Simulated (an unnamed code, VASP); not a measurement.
## MoSe2 in two plane-wave programs

Wanted: the spread between two codes on one cell, functional and k mesh. The cell is taken from a series of runs on this material, whose earlier steps may have relaxed, scaled, displaced or heated it; both programs get it as it stands.

Main program and level: unnamed code; plane waves, with VASP 6.6.1 beside it; PBE with D3(BJ).

**1. The starting structure**

It takes space group P6_3/mmc (No. 194, hexagonal). Conventional cell: a = 3.217 Å, b = 3.217 Å, c = 12.151 Å, α = 90.00°, β = 90.00°, γ = 120.00°. Nearest to Se lie 3 Mo at 2.50 Å. Mo has 6 Se at 2.50 Å nearest. Farther neighbours and most contacts between anions are not listed.

**2. The unnamed code: zone-centre phonons, PBE with D3(BJ)**

The unnamed code runs on its PAW soft_1 files.

Second derivatives magnify differences that forces hide, and they need a tight electronic threshold.

input.yaml reads:

```yaml
crystal:
  lattice:
    - [3.2171986826, 0.0, 0.0]
    - [-1.6085993413, 2.7861757882, 0.0]
    - [0.0, 0.0, 12.1510753006]
  atoms:
    - { symbol: Se, position: [0.3333333333, 0.6666666667, 0.6117583279] }
    - { symbol: Se, position: [0.6666666667, 0.3333333333, 0.1117583279] }
    - { symbol: Se, position: [0.3333333333, 0.6666666667, 0.8882416721] }
    - { symbol: Se, position: [0.6666666667, 0.3333333333, 0.3882416721] }
    - { symbol: Mo, position: [0.3333333333, 0.6666666667, 0.25] }
    - { symbol: Mo, position: [0.6666666667, 0.3333333333, 0.75] }
kpoints:
  mp_grid: { grid: [12, 12, 3] }
hamiltonian:
  xc: pbe
  dispersion: d3bj
  pseudopotentials: { kind: paw, paw: { folder: soft_1 } }
scf:
  occupations: { method: fixed }
output:
  eigenvalues: true
phonons:
  method: dfpt
  dielectric: true
  rigid_motions: translations
```

Launch:

```
$ dft run input.yaml --threads 4 --pin off --max-ram 16384MiB --backend cpu --events-out ev --progress --plain --runs-dir out
```

Numbers of over 12 decimals in the logs are rounded to 6 here.

Log:

```text
Engine: dft, x86_64-unknown-linux-gnu
Pseudopotentials: kind: paw
Pseudopotential: Se, paw, valence charge 16, recommended cutoff 420 eV (normal), soft_1/Se.paw
Pseudopotential: Mo, paw, valence charge 14, recommended cutoff 420 eV (normal), soft_1/Mo.paw
Functional definition: PBE
  parameter kappa = 0.804
  parameter beta = 0.066725
  exchange = pbe_x(kappa = kappa, mu = beta*pi^2/3)
  correlation = pbe_c(beta = beta)
Crystal: 6 atoms, lattice volume = 108.918 Å³
Basis set: ecut = 420 eV, 2153 PW (Γ), exchange–correlation on 48×48×180 points (8 copies of the dense FFT grid, shifted against one another)
Bands: 56, of which v1, the nominal top of the filled ones, is band 46 counted from 1 (45 counted from 0)
Symmetry: 24 space group operations
k-points: 121 of 432 (irreducible under 2 space group operations, time reversal used)
Non-local potential: Se, projectors of the file, l = 0: 2, l = 1: 2, l = 2: 3, l = 3: 1
Non-local potential: Mo, projectors of the file, l = 0: 3, l = 1: 2, l = 2: 2, l = 3: 1
PAW form: soft (Blöchl's): semilocal exchange-correlation on the pseudo side does not see the compensation charge
PAW one-centre angular grid: Se, 590 points (default); XC on 64 Gauss nodes
PAW one-centre angular grid: Mo, 590 points (default); XC on 64 Gauss nodes
Initial density: superposition of atomic densities (chi_scale 0.1, normalization cell, long waves kept (reshape's long-wave potential 0.06 eV rms))
Initial wavefunctions: pseudopotential atomic-orbital guess
Functional: x = pbe(κ = 0.804, μ = 0.219515), c = pbe(β = 0.066725)
SCF iter   1: F=—  HF=-31796.689561 eV  |F-HF|=—  |Δ(HF+E_count)|=         —  Δρ=4.47e-2  dr2=6.72e0  ethr=3.10e-3  ⟨swp⟩=4.6  Hψ=20705  notcnv=0  defer=733
preconditioner: auto → Resta (q_TF=auto, 2.653 Å⁻¹)  ε∞=6.7  [insulator: Δε(μ)=0.344 eV  Ē_g=8.976 eV  n_scr=40 (ndim 8)  ℏωp=21.3 eV  f_vac=0.001  ε∞_Penn≈6.7]
SCF iter   2: F=—  HF=-31795.576337 eV  |F-HF|=—  |Δ(HF+E_count)|=    1.11e0  Δρ=2.92e-2  dr2=1.51e0  ethr=3.10e-3  ⟨swp⟩=2.0  Hψ=9316  notcnv=0  defer=448
SCF iter   3: F=—  HF=-31795.244982 eV  |F-HF|=—  |Δ(HF+E_count)|=   3.31e-1  Δρ=1.58e-2  dr2=8.85e-1  ethr=1.64e-3  ⟨swp⟩=2.2  Hψ=10157  notcnv=0  defer=520
SCF iter   4: F=—  HF=-31795.133270 eV  |F-HF|=—  |Δ(HF+E_count)|=   1.12e-1  Δρ=3.92e-3  dr2=1.73e-2  ethr=9.62e-4  ⟨swp⟩=2.0  Hψ=8126  notcnv=0  defer=851
SCF iter   5: F=—  HF=-31795.134445 eV  |F-HF|=—  |Δ(HF+E_count)|=   1.17e-3  Δρ=9.19e-4  dr2=2.50e-3  ethr=1.88e-5  ⟨swp⟩=2.0  Hψ=12181  notcnv=0  defer=960
SCF iter   6: F=—  HF=-31795.134245 eV  |F-HF|=—  |Δ(HF+E_count)|=   2.00e-4  Δρ=5.36e-4  dr2=4.07e-4  ethr=2.72e-6  ⟨swp⟩=2.0  Hψ=12056  notcnv=0  defer=967
SCF iter   7: F=—  HF=-31795.134481 eV  |F-HF|=—  |Δ(HF+E_count)|=   2.36e-4  Δρ=1.60e-4  dr2=8.85e-5  ethr=4.42e-7  ⟨swp⟩=2.0  Hψ=8881  notcnv=0  defer=900
SCF iter   8: F=—  HF=-31795.134487 eV  |F-HF|=—  |Δ(HF+E_count)|=   6.52e-6  Δρ=5.40e-5  dr2=3.30e-6  ethr=9.62e-8  ⟨swp⟩=2.0  Hψ=8204  notcnv=0  defer=254
SCF iter   9: F=—  HF=-31795.134489 eV  |F-HF|=—  |Δ(HF+E_count)|=   1.66e-6  Δρ=1.24e-5  dr2=1.51e-7  ethr=3.58e-9  ⟨swp⟩=3.0  Hψ=11521  notcnv=0  defer=254
SCF iter  10: F=—  HF=-31795.134489 eV  |F-HF|=—  |Δ(HF+E_count)|=   9.42e-8  Δρ=3.07e-6  dr2=7.26e-9  ethr=1.64e-10  ⟨swp⟩=2.0  Hψ=8445  notcnv=0  defer=254
SCF iter  11: F=—  HF=-31795.134489 eV  |F-HF|=—  |Δ(HF+E_count)|=   4.83e-9  Δρ=6.80e-7  dr2=3.15e-10  ethr=7.89e-12  ⟨swp⟩=2.9  Hψ=11380  notcnv=0  defer=254
SCF iter  12: F=-31795.134489 eV  HF=-31795.134489 eV  |F-HF|=3.27e-11  |Δ(HF+E_count)|=  6.55e-11  Δρ=1.50e-7  dr2=4.77e-11  ethr=1.00e-12  ⟨swp⟩=13.0  Hψ=38745  notcnv=0
SCF 1 converged in 12 iterations: F = -31795.134489 eV  dr2 = 4.77e-11
  greatest PAW one-centre occupation: 1.000 electrons in one spin orbital (limit 2), on the Se atom at site 3 (counted from 0), in its partial waves of l = 2
NSCF: frozen V_eff on 4 k-points
DFPT response loops at Γ: preconditioner auto → Resta (q_TF=auto, 2.653 Å⁻¹)  ε∞=11.1 (no band partly filled); β = 1.00, the filter's whole step (`scf.mixing.beta` (0.50) is not read by the response loops at its default; to damp them type it under 1.00, their step now; it binds the ground state too); Broyden in place of MSR1
── the response to a field inside a basis, on 12×12×4 k-points: an SCF that follows is theirs, and a resumed run solves both again ──
Bands: 47, of which v1, the nominal top of the filled ones, is band 46 counted from 1 (45 counted from 0)
k-points: 84 of 576 (irreducible under 8 space group operations)
Initial density: handed on by an earlier stage of this run
Initial wavefunctions: pseudopotential atomic-orbital guess (no wavefunctions were taken with the density)
Eigensolver: Dense (84 Hₖ)
SCF iter   1: F=—  HF=-31794.916991 eV  |F-HF|=—  |Δ(HF+E_count)|=         —  Δρ=5.58e-4  dr2=1.10e-4  ethr=1.00e-1
preconditioner: auto → Resta (q_TF=auto, 2.653 Å⁻¹)  ε∞=10.5  [insulator: Δε(μ)=0.565 eV  Ē_g=6.922 eV  n_scr=40 (ndim 8)  ℏωp=21.3 eV  f_vac=0.012  ε∞_Penn≈10.5]
SCF iter   2: F=—  HF=-31794.917075 eV  |F-HF|=—  |Δ(HF+E_count)|=   8.42e-5  Δρ=3.28e-4  dr2=4.39e-5  ethr=1.19e-7
SCF iter   3: F=—  HF=-31794.917119 eV  |F-HF|=—  |Δ(HF+E_count)|=   4.43e-5  Δρ=4.55e-5  dr2=3.01e-6  ethr=4.78e-8
SCF iter   4: F=—  HF=-31794.917119 eV  |F-HF|=—  |Δ(HF+E_count)|=   1.11e-8  Δρ=2.32e-5  dr2=9.89e-7  ethr=3.27e-9
SCF iter   5: F=-31794.917119 eV  HF=-31794.917119 eV  |F-HF|=4.05e-8  |Δ(HF+E_count)|=   2.12e-7  Δρ=8.08e-6  dr2=7.36e-8  ethr=1.08e-9
SCF 1 converged in 5 iterations: F = -31794.917119 eV  dr2 = 7.36e-8
  greatest PAW one-centre occupation: 1.000 electrons in one spin orbital (limit 2), on the Se atom at site 0 (counted from 0), in its partial waves of l = 2
DFPT response loops at Γ: preconditioner auto → Resta (q_TF=auto, 2.653 Å⁻¹)  ε∞=10.3 (no band partly filled); β = 1.00, the filter's whole step (`scf.mixing.beta` (0.50) is not read by the response loops at its default; to damp them type it under 1.00, their step now; it binds the ground state too); Broyden in place of MSR1
SCF converged after 12 iterations
Free energy (F): -31795.134489 eV
Harris-Foulkes:  -31795.134489 eV  (|F-HF|=3.27e-11)
Internal energy: -31795.134489 eV  (E = F + TS)
E sigma→0 (E₀):  -31795.134489 eV
Fermi energy:    14.188966 eV
--- Per-component energies (eV) ---
  E_band       = -1490.266123
  E_kinetic    = 1297.647123
  E_local      = -11385.892621  (includes V_loc(G=0)·N_el)
  E_nonlocal   = -1119.879335
  E_hartree    = 5798.489058
  E_xc         = -698.270030
  E_vxc        = -808.397403  (∫ρ·V_xc dr)
  E_paw        = -14943.560897  (= ΣΔE_a)
  E_vpaw       = -1070.720731  (= ΣTr[D̂ρ^β])
  E_aug_tail   = -0.001391  (compensation charges beyond the density's cutoff)
  E_ewald      = -10740.533072
  E_disp       = -3.133324  (pairwise vdW)
  E_smearing   = -0.000000  (= −TS)
  E_closure    = 0.000000  (closes the sum)
  Σ components = -31795.134489   (vs F -31795.134489, Δ=0.00e0)
--- Band table (eV; the first three rows and the last of 121) ---
  k-point 0: bands = [... 42 lower, 12.6496, 12.6496, 13.8104, 14.1890, 16.5932, 16.5932, 16.6533, 16.6533, ... 6 higher]
  k-point 1: bands = [... 42 lower, 12.6207, 12.6207, 13.9931, 14.1484, 16.5918, 16.5918, 16.6084, 16.6084, ... 6 higher]
  k-point 2: bands = [... 42 lower, 12.6212, 12.6647, 13.8208, 13.9428, 16.4334, 16.4464, 16.4645, 16.4709, ... 6 higher]
  k-point 120: bands = [... 42 lower, 11.5996, 12.0224, 13.0984, 13.2544, 15.2613, 15.5985, 16.0528, 16.2506, ... 6 higher]
--- Phonons (Γ-DFPT): 4 representative perturbations + reference, on 121 of 432 k-points (Σ response iterations 14) ---
  k mesh reduced under 2 symmetry operations, with k and −k counted as one. Each operation leaves every solved perturbation unchanged. A smaller set is not considered because the run solves the response to a homogeneous field
  ASR residual: 2.084e-4 → 0.000e0 eV/Å²; symmetrization residual: 1.413e-5 eV/Å²
  pairwise dispersion correction: d3bj (s6 = 1.0, s8 = 0.7875, a1 = 0.4289, a2_bohr = 4.4407), with the weights of each atom's references fixed at the reference crystal's, and the forces and stress that the weights' published response gives there kept as a pressure on the atom's counted neighbours (hamiltonian.dispersion)
  ASR residual per site (eV/Å²): 9.08e-6 9.08e-6 9.08e-6 9.08e-6 2.08e-4 2.08e-4
  Γ frequencies (cm⁻¹): 0.00 0.00 0.00 45.09 45.09 81.66 169.88 169.88 175.14 175.14 244.16 258.33 290.06 290.06 290.70 290.70 355.16 361.44
  ε∞ (high-frequency dielectric tensor):
       17.873222     0.000000     0.000000
        0.000000    17.873222     0.000000
        0.000000     0.000000    12.047419
  ε⁰ (static dielectric tensor: ions relaxed, cell fixed):
       18.508119     0.000000     0.000000
        0.000000    18.508119    -0.000000
        0.000000    -0.000000    12.290511
  ε⁰ − ε∞ (ionic part):
        0.634897     0.000000     0.000000
        0.000000     0.634897    -0.000000
        0.000000    -0.000000     0.243092
  softest optical mode at Γ: 45.09 cm⁻¹; the repairs (sum rule, projections) moved no ω² at Γ by more than (1.21 cm⁻¹)²
  Born effective charges Z* (e; rows j = field, columns β = displacement):
    site 0:
         0.94132    0.00000    0.00000
        -0.00000    0.94132    0.00000
         0.00000    0.00000    0.71162
    site 1:
         0.94132   -0.00000   -0.00000
         0.00000    0.94132   -0.00000
        -0.00000   -0.00000    0.71162
    site 2:
         0.94132    0.00000    0.00000
        -0.00000    0.94132   -0.00000
        -0.00000   -0.00000    0.71162
    site 3:
         0.94132    0.00000    0.00000
         0.00000    0.94132    0.00000
         0.00000    0.00000    0.71162
    site 4:
        -1.88263   -0.00000   -0.00000
        -0.00000   -1.88263   -0.00000
         0.00000    0.00000   -1.42324
    site 5:
[...]
Z* charge neutrality: 3.002e-2 e pre-enforcement
  solved inside a basis spanned on kpoints, on 12×12×4 k-points, its susceptibility summed on 16×16×4: ε∞ is read to err by 8.9e-2, Z* by 2.8e-2 e (field_mesh: kpoints solves on kpoints); Z* is corrected for what the basis lacks
  optical modes at Γ without the LO–TO term, one row a degenerate level:
      ω (cm⁻¹)  modes    IR ((D/Å)²/amu)
[...]
optical modes at Γ + LO–TO along q̂ = [1.0000, 0.0000, 0.0000]:
      ω (cm⁻¹)  modes    IR ((D/Å)²/amu)
[...]
optical modes at Γ + LO–TO along q̂ = [0.0000, 1.0000, 0.0000]:
      ω (cm⁻¹)  modes    IR ((D/Å)²/amu)
[...]
optical modes at Γ + LO–TO along q̂ = [0.0000, 0.0000, 1.0000]:
      ω (cm⁻¹)  modes    IR ((D/Å)²/amu)
[...]
169.88      2             0.0000
        175.14      2             0.0000
        244.16      1             0.0000
        258.33      1             0.0000
        290.06      2             0.0000
        290.70      2             5.4797
        358.72      1             1.5659
        361.44      1             0.0000
```

Run time: 2.5 min. Hardware: 4 threads of Intel Xeon Platinum 8488C (Sapphire Rapids), shared host; peak memory 2.9 GiB.

In the SCF lines HF is the Harris–Foulkes energy and dr2 the Hartree energy of the density residual, in eV; the loop may stop once dr2 is under the threshold and the program's other checks hold. Hψ counts applications of the Hamiltonian.

(Continued in part 2 of 2.)

[Lines on the potential files, build, host, timing and source positions are cut from VASP's logs without a mark.]

[Logs are printed without paths, hosts, clocks, repeated set-up lines and the standing remarks that a program may print on its own settings, such as how far it seeks lower states.]

[Hosts, paths, dates, database ids (printed as entryN), source tags and the programs' standing remarks are cut or masked in the printed files.]

[VASP runs that did not converge can be left out without a line of their own.]
